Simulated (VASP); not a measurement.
# BaGaSi in VASP: reference runs

Aim: a first look at BaGaSi with PBE, on the cell as given.

Everything below comes from runs of VASP 6.6.1. Logs are shortened: lines on timing, memory, paths and dates and some standing lists are left out, and cuts for length are marked.

## (1) The cell of the first run

The cell holds a slab with vacuum, 12 atoms: a = 4.238 Å, b = 6.694 Å, c = 24.983 Å, α = 90.00°, β = 90.00°, γ = 108.45°.

## (2) Single point, PBE (the (1 0 1) slab of BaGaSi, cut from the database cell, not relaxed)

Contents of INCAR:

```
SYSTEM = BaGaSi
PREC     = Accurate       ! precision mode
ENCUT    = 520            ! plane-wave cutoff, eV
EDIFF    = 1E-7           ! SCF threshold, eV
ISMEAR   = -1             ! smearing method
SIGMA    = 0.05           ! smearing width, eV
LREAL    = .FALSE.        ! projectors in reciprocal space
LASPH    = .TRUE.         ! aspherical terms in the spheres
NELM     = 80             ! most SCF steps
ALGO     = Normal         ! electronic algorithm
ISIF     = 2              ! what is computed and relaxed
LWAVE    = .FALSE.        ! write WAVECAR
LCHARG   = .FALSE.        ! write CHGCAR
LDIPOL   = .TRUE.       
IDIPOL   = 3            
DIPOL    = 0.5 0.5 0.500
GGA      = PE             ! functional
NBANDS   = 66             ! bands
```

Contents of KPOINTS:

```
regular mesh
0
G
  7 7 1
  0 0 0
```

Contents of POSCAR:

```
BaGaSi
1.0
    4.2377999970      0.0000000000      0.0000000000
   -2.1188999985      6.3501011261      0.0000000000
    0.0000000000      0.0000000000     24.9833964079
Ga Ba Si
4 4 4
Direct
    0.3891776932      0.7783553964      0.3001993755
    0.0561909317      0.1123818733      0.4200797500
    0.7232041702      0.4464083503      0.5399601244
    0.3902174086      0.7804348273      0.6598404989
    0.6670132385      0.3340264770      0.3201794383
    0.3340264770      0.6680529539      0.4400598128
    0.0010397155      0.0020794309      0.5599401872
    0.6680529540      0.3361059079      0.6798205617
    0.9448487838      0.8896975576      0.3401595011
    0.6118620223      0.2237240346      0.4600398756
    0.2788752608      0.5577505115      0.5799202500
    0.9458884993      0.8917769885      0.6998006245
```

Potentials or basis: VASP PAW PBE potentials, release 64 (Ga_d, Ba_sv, Si).

On the command line:

```console
cat potpaw_PBE.64/Ga_d/POTCAR potpaw_PBE.64/Ba_sv/POTCAR potpaw_PBE.64/Si/POTCAR > POTCAR
mpirun -np 1 vasp_std > vasp.out
```

OUTCAR:

```text
SYSTEM = BaGaSi
   PREC = Accurate
   ENCUT = 520
   EDIFF = 1E-7
   ISMEAR = -1
   LREAL = .FALSE.
   LASPH = .TRUE.
   NELM = 80
   ISIF = 2
   GGA = PE

 ion  position               nearest neighbor table
   1  0.389  0.778  0.300-   9 2.45   9 2.45   5 3.56   5 3.56   5 3.56   6 3.56
   2  0.056  0.112  0.420-  10 2.45   9 2.45  10 2.45   6 3.56   5 3.56   7 3.56   6 3.56   6 3.56
                             5 3.56
   3  0.723  0.446  0.540-  10 2.45  11 2.45  11 2.45   6 3.56   7 3.56   6 3.56   7 3.56   7 3.56
                             8 3.56
   4  0.390  0.780  0.660-  12 2.45  11 2.45  12 2.45   8 3.56   7 3.56   8 3.56   8 3.56   7 3.56

   5  0.667  0.334  0.320-   9 3.56   1 3.56   2 3.56   9 3.56   1 3.56   9 3.56   1 3.56   2 3.56
                            10 3.56   6 4.24   6 4.24
   6  0.334  0.668  0.440-   3 3.56  10 3.56   2 3.56   9 3.56  11 3.56   3 3.56  10 3.56   2 3.56
                             2 3.56  10 3.56   9 3.56   1 3.56   7 4.24   7 4.24   5 4.24   5 4.24
   7  0.001  0.002  0.560-  10 3.56   3 3.56  11 3.56   4 3.56   2 3.56  10 3.56   3 3.56  11 3.56
                             3 3.56  11 3.56  12 3.56   4 3.56   6 4.24   6 4.24   8 4.24   8 4.24
   8  0.668  0.336  0.680-   4 3.56  12 3.56  11 3.56   4 3.56  12 3.56  12 3.56   4 3.56  11 3.56
                             3 3.56   7 4.24   7 4.24
   9  0.945  0.890  0.340-   1 2.45   2 2.45   1 2.45   5 3.56   6 3.56   5 3.56   5 3.56   6 3.56

  10  0.612  0.224  0.460-   3 2.45   2 2.45   2 2.45   7 3.56   6 3.56   7 3.56   6 3.56   6 3.56
                             5 3.56
  11  0.279  0.558  0.580-   3 2.45   4 2.45   3 2.45   7 3.56   8 3.56   6 3.56   7 3.56   7 3.56
                             8 3.56
  12  0.946  0.892  0.700-   4 2.45   4 2.45   8 3.56   8 3.56   8 3.56   7 3.56

  LATTYP: Found a base centered orthorhombic cell.
 ALAT       =     4.2377999970
 B/A-ratio  =     2.9968857098
 C/A-ratio  =     5.8953693958

  Lattice vectors:

 A1 = (   2.1188999985,  -6.3501011261,   0.0000000000)
 A2 = (   2.1188999985,   6.3501011261,   0.0000000000)
 A3 = (   0.0000000000,   0.0000000000,  24.9833964079)

Analysis of symmetry for initial positions (statically):
=====================================================================
 Subroutine PRICEL returns:
 Original cell was already a primitive cell.

 Routine SETGRP: Setting up the symmetry group for a
 base centered orthorhombic supercell.

 Subroutine GETGRP returns: Found  2 space group operations
 (whereof  2 operations were pure point group operations)
 out of a pool of  8 trial point group operations.

The static configuration has the point symmetry C_1h.

Analysis of symmetry for dynamics (positions and initial velocities):
=====================================================================
 Subroutine PRICEL returns:
 Original cell was already a primitive cell.

 Routine SETGRP: Setting up the symmetry group for a
 base centered orthorhombic supercell.

 Subroutine GETGRP returns: Found  2 space group operations
 (whereof  2 operations were pure point group operations)
 out of a pool of  8 trial point group operations.

The dynamic configuration has the point symmetry C_1h.

 Subroutine INISYM returns: Found  2 space group operations
 (whereof  2 operations are pure point group operations),
 and found     1 'primitive' translations

----------------------------------------------------------------------------------------

                                     Primitive cell

  volume of cell :     672.3147

  direct lattice vectors                    reciprocal lattice vectors
     4.237799997  0.000000000  0.000000000     0.235971495  0.078738904  0.000000000
    -2.118899998  6.350101126  0.000000000     0.000000000  0.157477807  0.000000000
     0.000000000  0.000000000 24.983396408     0.000000000  0.000000000  0.040026583

  length of vectors
     4.237799997  6.694290217 24.983396408     0.248761656  0.157477807  0.040026583

  position of ions in fractional coordinates (direct lattice)
     0.389177693  0.778355396  0.300199376
     0.056190932  0.112381873  0.420079750
     0.723204170  0.446408350  0.539960124
     0.390217409  0.780434827  0.659840499
     0.667013238  0.334026477  0.320179438
     0.334026477  0.668052954  0.440059813
     0.001039715  0.002079431  0.559940187
[... 37 lines left out ...]
     0.035537379  0.022496830  0.040026583

  Shift w.r.t. Gamma in fractional coordinates (k-lattice)
     0.000000000  0.000000000  0.000000000

 Subroutine IBZKPT returns following result:
 ===========================================

 Found     16 irreducible k-points:

 Following reciprocal coordinates:
            Coordinates               Weight
  0.000000  0.000000  0.000000      1.000000
  0.142857  0.000000  0.000000      4.000000
  0.285714  0.000000  0.000000      4.000000
  0.428571  0.000000  0.000000      4.000000
  0.000000  0.142857  0.000000      2.000000
  0.142857  0.142857  0.000000      4.000000
[... 8 lines left out ...]
  0.000000  0.428571  0.000000      2.000000
  0.142857  0.428571  0.000000      2.000000
   k-points           NKPTS =     16   k-points in BZ     NKDIM =     16   number of bands    NBANDS=     66
   number of dos      NEDOS =    301   number of ions     NIONS =     12
   total plane-waves  NPLWV = 307200
   dimension x,y,z NGX =    32 NGY =   50 NGZ =  192
   dimension x,y,z NGXF=    64 NGYF=  100 NGZF=  384
   ions per type =               4   4   4
   NGX,Y,Z   is equivalent  to a cutoff of  12.55, 12.42, 12.78 a.u.
   NGXF,Y,Z  is equivalent  to a cutoff of  25.11, 24.83, 25.55 a.u.
 SYSTEM =  BaGaSi
   PREC   = accura    normal or accurate (medium, high low for compatibility)
   ISTART =      0    job   : 0-new  1-cont  2-samecut
   ICHARG =      2    charge: 1-file 2-atom 10-const
   ISPIN  =      1    spin polarized calculation?
   LNONCOLLINEAR =      F non collinear calculations
   LSORBIT =      F    spin-orbit coupling
   LASPH  =      T    aspherical Exc in radial PAW
   ENCUT  =  520.0 eV  38.22 Ry    6.18 a.u.   7.88 12.45 46.45*2*pi/ulx,y,z
   NELM   =     80;   NELMIN=  2; NELMDL= -5     # of ELM steps
   EDIFF  = 0.1E-06   stopping-criterion for ELM
   LREAL  =      F    real-space projection
   EDIFFG = 0.1E-05   stopping-criterion for IOM
   NSW    =      0    number of steps for IOM
   IBRION =     -1    ionic relax: 0-MD 1-quasi-New 2-CG
   NFREE  =      0    steps in history (QN), initial steepest desc. (CG)
   ISIF   =      2    stress and relaxation
   ISYM   =      2    0-nonsym 1-usesym 2-fastsym
   POTIM  = 0.5000    time-step for ionic-motion
   TEBEG  =    0.0;   TEEND  =   0.0 temperature during run
   PSTRESS=    0.0 pullay stress
   NELECT =     108.0000    total number of electrons
   NUPDOWN=      -1.0000    fix difference up-down
   EMIN   =  10.00;   EMAX   =-10.00  energy-range for DOS
   EFERMI =   0.00;   METHOD = LEGACY
   ISMEAR =    -1;   SIGMA  =   0.05  broadening in eV -4-tet -1-fermi 0-gaus
   EFERMI_NEDOS =   21; number of points for ismear=-14 and -15
   IALGO  =     38    algorithm
   IMIX   =      4    mixing-type and parameters
     AMIX     =   0.40;   BMIX     =  1.00
     AMIX_MAG =   1.60;   BMIX_MAG =  1.00
  volume/ion in A,a.u.               =      56.03       378.08
  Fermi-wavevector in a.u.,A,eV,Ry     =   0.889936  1.681734 10.775614  0.791985
  Thomas-Fermi vector in A             =   2.011561
   LORBIT       =      0    0 simple, 1 ext, 2 COOP (PROOUT), +10 PAW based schemes
   GGA     = PE    functional components
   LHFCALC =     F    Hartree Fock is set to
   AEXX    =    0.0000 exact exchange contribution
   IVDW    =     0    specifies the selected vdW correction
   LEPSILON=     F    determine dielectric tensor
   LRPA    =     F    only Hartree local field effects (RPA)
 non-spin polarized calculation
  energy-cutoff  :      520.00
  volume of cell :      672.31
 maximum number of plane-waves:     18142
   NGX = 15   NGY = 25   NGZ = 93

 dipolmoment           0.000000      0.000000     -0.538212 electrons x Angstroem

 number of electron     108.0000025 magnetization

 dipolmoment           0.000000      0.000000      0.046149 electrons x Angstroem

 Free energy of the ion-electron system (eV)
  ---------------------------------------------------
  ext. energy  EPLUGINS =         0.00000000
  ---------------------------------------------------
  free energy    TOTEN  =       -44.23487536 eV

  energy without entropy =      -44.18971321  energy(sigma->0) =      -44.21229429

 E-fermi :   0.2007     XC(G=0):  -5.1952

 val. band max:        0.2004956449   @ k =   0.4286   0.1429   0.0000
 cond. band min:       0.2499737259   @ k =   0.4286   0.2857   0.0000
 fundamental gap:      0.0494780810
 Fermi energy:         0.2007387176

 k-point     1 :       0.0000    0.0000    0.0000
  band No.  band energies     occupation
      1     -28.1090      2.00000
      2     -28.0825      2.00000
      3     -27.6229      2.00000
      4     -27.5642      2.00000
      5     -14.4630      2.00000
      6     -14.4472      2.00000
[... 1093 lines left out ...]
     65       2.6323      0.00000
     66       2.8699      0.00000

------------------------ aborting loop because EDIFF is reached ----------------------------------------

 vacuum level on the upper side and lower side of the slab       (xc-potential included)         0.071        -0.234

  FORCE on cell =-STRESS in cart. coord.  units (eV):
  Direction    XX          YY          ZZ          XY          YZ          ZX
  --------------------------------------------------------------------------------------
  -------------------------------------------------------------------------------------
  Total        1.7764422     -1.1189362      2.0697229      0.0000000      4.1204713      0.0000000
  in kB        4.2333978     -2.6665107      4.9323082      0.0000000      9.8193988      0.0000000
  external PRESSURE =       2.1663984 kB  Pullay stress =       0.0000000 kB

 VOLUME and BASIS-vectors are now :
 -----------------------------------------------------------------------------
  energy-cutoff  :      520.00
  volume of cell :      672.31
      direct lattice vectors                 reciprocal lattice vectors
     4.237799997  0.000000000  0.000000000     0.235971495  0.078738904  0.000000000
    -2.118899998  6.350101126  0.000000000     0.000000000  0.157477807  0.000000000
     0.000000000  0.000000000 24.983396408     0.000000000  0.000000000  0.040026583

 POSITION                                       TOTAL-FORCE (eV/Angst)
 -----------------------------------------------------------------------------------
     -0.00000      4.94264      7.50000         0.000000     -0.685924     -0.087316
     -0.00000      0.71364     10.49502        -0.000000      0.109940      0.011457
      2.11890      2.83474     13.49004        -0.000000     -0.043746     -0.084239
     -0.00000      4.95584     16.48506        -0.000000      0.157006      0.071077
      2.11890      2.12110      7.99917         0.000000     -0.094353     -0.374663
      0.00000      4.24220     10.99419        -0.000000      0.053344      0.055807
      0.00000      0.01320     13.98921        -0.000000     -0.062008     -0.114900
      2.11890      2.13431     16.98423        -0.000000      0.002049      0.491711
      2.11890      5.64967      8.49834        -0.000000      0.307256      0.233939
      2.11890      1.42067     11.49336        -0.000000      0.115078      0.080740
      0.00000      3.54177     14.48838        -0.000000     -0.235583     -0.088764
      2.11890      5.66287     17.48340        -0.000000      0.376941     -0.194849
 -----------------------------------------------------------------------------------
    total drift:                                0.000069      0.000383      0.004029

  FREE ENERGIE OF THE ION-ELECTRON SYSTEM (eV)
  ---------------------------------------------------
  free  energy   TOTEN  =       -44.2348753637 eV

  energy  without entropy=      -44.1897132125  energy(sigma->0) =      -44.21229429

 vacuum level on the upper side and lower side of the slab         3.865         3.547
```

It took 21 min on 1 thread of Intel Xeon Platinum 8488C (Sapphire Rapids), shared host; peak memory 0.98 GiB.

Results:

```yaml
Free_energy: -44.2349 eV
Largest_force: 0.691 eV/Å
Band_gap_on_the_k_mesh: none (metal or under the smearing width)
```

Forces on the atoms (eV/Å):
```
Ga   0.000 -0.686 -0.087
Ga   0.000  0.110  0.011
Ga   0.000 -0.044 -0.084
Ga   0.000  0.157  0.071
Ba   0.000 -0.094 -0.375
Ba   0.000  0.053  0.056
Ba   0.000 -0.062 -0.115
Ba   0.000  0.002  0.492
Si   0.000  0.307  0.234
Si   0.000  0.115  0.081
Si   0.000 -0.236 -0.089
Si   0.000  0.377 -0.195
```

Spin-orbit coupling is left out, which matters for the levels of Ba.
